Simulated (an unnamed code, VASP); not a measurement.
# Cross-check of GaSb between VASP and the unnamed code, part 2 of 3

Aim: how closely do two programs agree when they are given the same cell, functional and k mesh?

VASP 6.6.1 and the unnamed code.

So far: Set-up; the unnamed code: single point, PBE.

The database entry behind the starting cell differs from later determinations by our own check (about 0.4 % long), so it need not match the best structure at ambient conditions.

## Step 3: VASP: single point, PBE

Level of this step: PBE; plane waves and PAW (Sb, Ga) (VASP).

The same cell, functional, mesh and smearing now go to VASP, with its own data sets and cutoff.

Lines of VASP's logs that name or quote its potential files are left out.

Contents of INCAR:

```
SYSTEM = GaSb
PREC = Normal
ENCUT = 400
EDIFF = 1E-05
NELM = 120
ISMEAR = 0
SIGMA = 0.05
LREAL = Auto
ALGO = Fast
GGA = PE
NBANDS = 48
LORBIT = 11
LWAVE = .FALSE.
LCHARG = .FALSE.
NCORE = 4
IDIPOL = 3
LDIPOL = .TRUE.
DIPOL = 0.5 0.5 0.45
```

Contents of POSCAR:

```
GaSb
1.0
    8.6521585746      0.0000000000      0.0000000000
   -4.3260792873      7.4929891232      0.0000000000
    0.0000000000      0.0000000000     22.4152861836
Sb Ga
8 8
Direct
    0.5000000000      0.0000000000      0.3461923200
    0.5000000000      0.5000000000      0.3461923200
    0.0000000000      0.0000000000      0.3461923200
    0.0000000000      0.5000000000      0.3461923200
    0.6666666700      0.8333333300      0.5162281170
    0.6666666700      0.3333333300      0.5162281170
    0.1666666700      0.8333333300      0.5162281170
    0.1666666700      0.3333333300      0.5162281170
    0.1666666700      0.8333333300      0.3855876400
    0.1666666700      0.3333333300      0.3855876400
    0.6666666700      0.8333333300      0.3855876400
    0.6666666700      0.3333333300      0.3855876400
    0.3333333300      0.6666666700      0.5530426677
    0.3333333300      0.1666666700      0.5530426677
    0.8333333300      0.6666666700      0.5530426677
    0.8333333300      0.1666666700      0.5530426677
```

Contents of KPOINTS:

```
Automatic mesh
0
Gamma
2 2 1
0 0 0
```

Potentials, in the order of the species: Sb and Ga (PBE family, release 64).

Started as:

```bash
mpirun -np 4 vasp_std
```

Numbers of over 12 decimals in the logs are rounded to 6 here.

Log:

```text
[banner, memory and clock lines left out]
running    4 mpi-ranks, on    1 nodes
 distrk:  each k-point on    4 cores,    1 groups
 distr:  one band on    4 cores,    1 groups

 POSCAR found type information on POSCAR SbGa
 POSCAR found :  2 types and      16 ions
 LDA part: xc-table for (Slater+PW92), standard interpolation
 POSCAR, INCAR and KPOINTS ok, starting setup
 FFT: planning ... GRIDC
 FFT: planning ... GRID_SOFT
 FFT: planning ... GRID
 WAVECAR not read
 entering main loop
       N       E                     dE             d eps       ncg     rms          rms(c)
DAV:   1     0.333051537465E+03    0.33305E+03   -0.15014E+04   192   0.729E+02
DAV:   2    -0.132062771125E+02   -0.34626E+03   -0.33400E+03   288   0.141E+02
DAV:   3    -0.534450971676E+02   -0.40239E+02   -0.39751E+02   224   0.511E+01
DAV:   4    -0.547630128798E+02   -0.13179E+01   -0.13148E+01   248   0.114E+01
DAV:   5    -0.548200966564E+02   -0.57084E-01   -0.57069E-01   272   0.264E+00    0.992E+00
RMM:   6    -0.535738058395E+02    0.12463E+01   -0.17767E+00   215   0.251E+00    0.560E+00
RMM:   7    -0.538761500034E+02   -0.30234E+00   -0.98424E-01   203   0.199E+00    0.389E+00
RMM:   8    -0.532086185960E+02    0.66753E+00   -0.41501E-01   210   0.185E+00    0.738E-01
RMM:   9    -0.531530865566E+02    0.55532E-01   -0.18729E-01   233   0.969E-01    0.787E-01
RMM:  10    -0.531352321407E+02    0.17854E-01   -0.25544E-02   216   0.502E-01    0.303E-01
RMM:  11    -0.531272200419E+02    0.80121E-02   -0.12164E-02   232   0.293E-01    0.165E-01
RMM:  12    -0.531264010590E+02    0.81898E-03   -0.52371E-03   236   0.169E-01    0.639E-02
RMM:  13    -0.531278844073E+02   -0.14833E-02   -0.35616E-03   238   0.127E-01    0.185E-01
RMM:  14    -0.531272508137E+02    0.63359E-03   -0.58524E-04   207   0.687E-02    0.294E-02
RMM:  15    -0.531286293888E+02   -0.13786E-02   -0.35955E-04   217   0.529E-02    0.208E-02
RMM:  16    -0.531293356614E+02   -0.70627E-03   -0.15154E-04   205   0.317E-02    0.793E-03
RMM:  17    -0.531295981010E+02   -0.26244E-03   -0.31427E-05   170   0.176E-02    0.418E-03
RMM:  18    -0.531297087623E+02   -0.11066E-03   -0.17259E-05   172   0.109E-02    0.149E-02
RMM:  19    -0.531297317467E+02   -0.22984E-04   -0.86428E-06   166   0.745E-03    0.153E-03
RMM:  20    -0.531297521999E+02   -0.20453E-04   -0.20353E-06   131   0.423E-03    0.290E-03
RMM:  21    -0.531297643107E+02   -0.12111E-04   -0.16362E-06   114   0.336E-03    0.125E-03
RMM:  22    -0.531297828412E+02   -0.18530E-04   -0.57882E-07    74   0.286E-03    0.904E-04
RMM:  23    -0.531297906408E+02   -0.77996E-05   -0.31088E-07    68   0.257E-03
   1 F= -.53129791E+02 E0= -.53119930E+02  d E =-.197211E-01
```

OUTCAR, selected parts (step 3):

```text
ion  position               nearest neighbor table
   1  0.500  0.000  0.346-   9 2.65  12 2.65  11 2.65
   2  0.500  0.500  0.346-  10 2.65  11 2.65  12 2.65
   3  0.000  0.000  0.346-  11 2.65  10 2.65   9 2.65
   4  0.000  0.500  0.346-  12 2.65   9 2.65  10 2.65
   5  0.667  0.833  0.516-  15 2.63  13 2.63  16 2.63  11 2.93
   6  0.667  0.333  0.516-  16 2.63  14 2.63  15 2.63  12 2.93
   7  0.167  0.833  0.516-  13 2.63  15 2.63  14 2.63   9 2.93
   8  0.167  0.333  0.516-  14 2.63  16 2.63  13 2.63  10 2.93
   9  0.167  0.833  0.386-   1 2.65   4 2.65   3 2.65   7 2.93
  10  0.167  0.333  0.386-   2 2.65   3 2.65   4 2.65   8 2.93
  11  0.667  0.833  0.386-   3 2.65   2 2.65   1 2.65   5 2.93
  12  0.667  0.333  0.386-   4 2.65   1 2.65   2 2.65   6 2.93
  13  0.333  0.667  0.553-   7 2.63   5 2.63   8 2.63
  14  0.333  0.167  0.553-   8 2.63   6 2.63   7 2.63
  15  0.833  0.667  0.553-   5 2.63   7 2.63   6 2.63
  16  0.833  0.167  0.553-   6 2.63   8 2.63   5 2.63

  LATTYP: Found a hexagonal cell.
 ALAT       =     8.6521585746
 C/A-ratio  =     2.5907160612

 Subroutine GETGRP returns: Found  6 space group operations
 (whereof  6 operations were pure point group operations)

The static configuration has the point symmetry C_3v.

 Found      2 irreducible k-points:

   k-points           NKPTS =      2   k-points in BZ     NKDIM =      2   number of bands    NBANDS=     48

   dimension x,y,z NGX =    42 NGY =   42 NGZ =  112
   dimension x,y,z NGXF=    84 NGYF=   84 NGZF=  224

   ENCUT  =  400.0 eV  29.40 Ry    5.42 a.u.  14.11 14.11 36.55*2*pi/ulx,y,z

   NELECT =      64.0000    total number of electrons

 k-points in reciprocal lattice and weights: Automatic mesh
   0.00000000  0.00000000  0.00000000       0.250
   0.50000000  0.00000000  0.00000000       0.750

 dipolmoment           0.000000      0.000000     -0.516988 electrons x Angstroem

 average (electrostatic) potential at core
       1 -93.5710       2 -93.5710       3 -93.5710       4 -93.5710       5 -94.5238
       6 -94.5238       7 -94.5238       8 -94.5238       9 -18.9614      10 -18.9614
      11 -18.9614      12 -18.9614      13 -19.8178      14 -19.8178      15 -19.8178
      16 -19.8178

 E-fermi :  -1.5355

 k-point     1 :       0.0000    0.0000    0.0000
  band No.  band energies     occupation
    ...
     28      -2.7797      2.00000
     29      -2.6183      2.00000
     30      -2.6183      2.00000
     31      -1.5713      1.68855
     32      -1.5713      1.68854
     33      -1.3389      0.00000
     34      -1.2871      0.00000
     35      -1.2871      0.00000
     36      -1.2871      0.00000
     37      -0.6778      0.00000
    ...

 k-point     2 :       0.5000    0.0000    0.0000
  band No.  band energies     occupation
    ...
     28      -2.7202      2.00000
     29      -2.3506      2.00000
     30      -2.3506      2.00000
     31      -2.0983      2.00000
     32      -2.0983      2.00000
     33      -1.4780      0.10382
     34      -1.4780      0.10382
     35      -0.9598      0.00000
     36      -0.9598      0.00000
     37      -0.0503      0.00000
    ...

  Total        5.8346030      5.8346030     -1.3150607      0.0000000      0.0000000     -0.0000000
  in kB        6.4327701      6.4327701     -1.4498816      0.0000000      0.0000000     -0.0000000
  external PRESSURE =       3.8052196 kB  Pullay stress =       0.0000000 kB

  energy-cutoff  :      400.00
  volume of cell :     1453.19
      direct lattice vectors                 reciprocal lattice vectors
     8.652158575  0.000000000  0.000000000     0.115578094  0.066729044  0.000000000
    -4.326079287  7.492989123  0.000000000     0.000000000  0.133458088  0.000000000
     0.000000000  0.000000000 22.415286184     0.000000000  0.000000000  0.044612413

 POSITION                                       TOTAL-FORCE (eV/Angst)
 -----------------------------------------------------------------------------------
      4.32608      0.00000      7.76000         0.000000     -0.000000      0.122104
      2.16304      3.74649      7.76000         0.000000      0.000000      0.122104
      0.00000      0.00000      7.76000         0.000000     -0.000000      0.122104
     -2.16304      3.74649      7.76000         0.000000     -0.000000      0.122104
      2.16304      6.24416     11.57140        -0.000000      0.000000      0.023111
      4.32608      2.49766     11.57140        -0.000000     -0.000000      0.023111
     -2.16304      6.24416     11.57140         0.000000      0.000000      0.023111
      0.00000      2.49766     11.57140        -0.000000     -0.000000      0.023111
     -2.16304      6.24416      8.64306         0.000000      0.000000     -0.044605
      0.00000      2.49766      8.64306         0.000000      0.000000     -0.044605
      2.16304      6.24416      8.64306         0.000000      0.000000     -0.044605
      4.32608      2.49766      8.64306         0.000000      0.000000     -0.044605
     -0.00000      4.99533     12.39661         0.000000      0.000000     -0.100611
      2.16304      1.24883     12.39661         0.000000      0.000000     -0.100611
      4.32608      4.99533     12.39661        -0.000000      0.000000     -0.100611
      6.48912      1.24883     12.39661         0.000000      0.000000     -0.100611
 -----------------------------------------------------------------------------------
    total drift:                               -0.000034      0.000019      0.150016

  FREE ENERGIE OF THE ION-ELECTRON SYSTEM (eV)
  ---------------------------------------------------
  free  energy   TOTEN  =       -53.1297906408 eV

  energy  without entropy=      -53.1100695448  energy(sigma->0) =      -53.11993009

 vacuum level on the upper side and lower side of the slab         1.731         3.166

 total charge
# of ion       s       p       d       tot
------------------------------------------
    1        1.163   1.274   0.019   2.457
    2        1.163   1.274   0.019   2.457
    3        1.163   1.274   0.019   2.457
    4        1.163   1.274   0.019   2.457
    5        1.155   1.293   0.025   2.473
    6        1.155   1.293   0.025   2.473
    7        1.155   1.293   0.025   2.473
    8        1.155   1.293   0.025   2.473
    9        1.134   1.030   0.080   2.244
   10        1.134   1.030   0.080   2.244
   11        1.134   1.030   0.080   2.244
   12        1.134   1.030   0.080   2.244
   13        1.175   0.965   0.070   2.210
   14        1.175   0.965   0.070   2.210
   15        1.175   0.965   0.070   2.210
   16        1.175   0.965   0.070   2.210
--------------------------------------------------
tot         18.512  18.249   0.774  37.536
```

The gap is under twice the smearing width, so the edge states are partly filled and the run can't tell a small gap from a semimetal. The data set Ga keeps the semicore shell frozen, which is cheaper and a little less accurate.

## Step 4: Side by side

Known differences besides the PAW data sets themselves: the data sets hold 224 valence electrons in the unnamed code (default PAW (the set named soft_2) files) and 64 in VASP; the cutoff is 420 eV in the unnamed code and 400 eV in VASP (PREC = Normal, projectors in real space); VASP leaves aspherical gradient terms in its spheres out (LASPH is not set), the unnamed code keeps them. Total energies have different zeros and are not compared.

Forces on 10 of the 16 atoms, picked by the larger force of the two programs (eV/Å; atoms numbered as in POSCAR):

| atom | unnamed code x, y, z | VASP x, y, z |
| --- | --- | --- |
| Sb1 | 0.000, 0.000, 0.144 | 0.000, 0.000, 0.122 |
| Sb2 | 0.000, 0.000, 0.144 | 0.000, 0.000, 0.122 |
| Sb3 | 0.000, 0.000, 0.144 | 0.000, 0.000, 0.122 |
| Sb4 | 0.000, 0.000, 0.144 | 0.000, 0.000, 0.122 |
| Ga11 | 0.000, 0.000, -0.067 | 0.000, 0.000, -0.045 |
| Ga12 | 0.000, 0.000, -0.067 | 0.000, 0.000, -0.045 |
| Ga13 | 0.000, 0.000, -0.144 | 0.000, 0.000, -0.101 |
| Ga14 | 0.000, 0.000, -0.144 | 0.000, 0.000, -0.101 |
| Ga15 | 0.000, 0.000, -0.144 | 0.000, 0.000, -0.101 |
| Ga16 | 0.000, 0.000, -0.144 | 0.000, 0.000, -0.101 |

The forces differ by 20 meV/Å r.m.s., which is 41.7 % of the r.m.s. force of 0.05 eV/Å (both taken over all components).

## Step 5: Further runs

The difference is large enough to ask for its cause, so further runs change the set-up of one program at a time, as the table lists.

| run | r.m.s. force difference (meV/Å) |
| --- | --- |
| as above | 20 |
| norm-conserving potentials (cutoff 1088 eV) | 18 |

The further unnamed-code run took 56 s on 8 threads of Arm Neoverse N1, shared host.

## Step 6: VASP: single point, LDA

A single point gives forces, pressure and levels at one fixed geometry, so differences don't come from the geometry; what else differs is listed under the comparison.

Contents of INCAR:

```
SYSTEM = Ga8Sb8SO2
PREC = Normal
ENCUT = 400
EDIFF = 1E-05
NELM = 120
ISMEAR = 0
SIGMA = 0.05
LREAL = Auto
ALGO = Fast
GGA = CA
NBANDS = 60
LORBIT = 11
LWAVE = .FALSE.
LCHARG = .FALSE.
NCORE = 4
IDIPOL = 3
LDIPOL = .TRUE.
DIPOL = 0.5 0.5 0.483
ISYM = 0
```

Contents of POSCAR:

```
Ga8Sb8SO2
1.0
    8.6521585746      0.0000000000      0.0000000000
   -4.3260792873      7.4929891232      0.0000000000
    0.0000000000      0.0000000000     22.4152861836
Sb Ga O S
8 8 2 1
Direct
    0.5000000000      0.0000000000      0.3461923200
    0.5000000000      0.5000000000      0.3461923200
    0.0000000000      0.0000000000      0.3461923200
    0.0000000000      0.5000000000      0.3461923200
    0.6806538262      0.8105892547      0.5257495567
    0.6814327339      0.3400882302      0.5237689327
    0.1859441195      0.8217198442      0.5008860078
    0.1901956010      0.3303865800      0.5186507868
    0.1666666700      0.8333333300      0.3855876400
    0.1666666700      0.3333333300      0.3855876400
    0.6666666700      0.8333333300      0.3855876400
    0.6666666700      0.3333333300      0.3855876400
    0.3362824298      0.6676617076      0.5620886183
    0.3331383788      0.1319469768      0.5580572887
    0.8893641889      0.6781939881      0.5698088338
    0.8459045034      0.1570544143      0.5436585918
    0.2552732945      0.7166712427      0.6428972785
    0.2473624721      0.0107015447      0.6402933668
    0.1403410722      0.8068837857      0.6560749541
```

KPOINTS is that of step 3.

The projector-augmented-wave data sets are Sb, Ga, O and S (PBE family, release 64).

Started as:

```bash
mpirun -np 4 vasp_std
```

Log:

```text
[banner, memory and clock lines left out]
running    4 mpi-ranks, on    1 nodes
[...]
|                                                                             |
|               ----> ADVICE to this user running VASP <----                  |
|                                                                             |
|     You enforced a specific xc type in the INCAR file but a different       |
|     [... a line on the potential file left out ...]
|     I HOPE YOU KNOW WHAT YOU ARE DOING!                                     |
|                                                                             |

 LDA part: xc-table for (Slater(with rela. corr.)+CA(PZ))
 , standard interpolation
 POSCAR, INCAR and KPOINTS ok, starting setup
[...]
entering main loop
       N       E                     dE             d eps       ncg     rms          rms(c)
DAV:   1     0.505339422817E+03    0.50534E+03   -0.20915E+04   480   0.776E+02
DAV:   2     0.142931091126E+02   -0.49105E+03   -0.46977E+03   696   0.164E+02
DAV:   3    -0.807044929721E+02   -0.94998E+02   -0.92693E+02   656   0.752E+01
DAV:   4    -0.857551621968E+02   -0.50507E+01   -0.49557E+01   616   0.191E+01
[...]
RMM:  21    -0.823938879466E+02   -0.11603E-04   -0.20580E-06   324   0.363E-03    0.229E-03
RMM:  22    -0.823939004466E+02   -0.12500E-04   -0.72779E-07   243   0.279E-03    0.758E-04
RMM:  23    -0.823939082456E+02   -0.77990E-05   -0.35269E-07   212   0.247E-03
   1 F= -.82393908E+02 E0= -.82383255E+02  d E =-.213069E-01
```

(Part 2 of 3 ends here.)

[Lines on the potential files, build, host, timing and source positions are cut from VASP's logs without a mark.]

[Logs are printed without paths, hosts, clocks, repeated set-up lines and the standing remarks that a program may print on its own settings, such as how far it seeks lower states.]

[Hosts, paths, dates, database ids (printed as entryN), source tags and the programs' standing remarks are cut or masked in the printed files.]
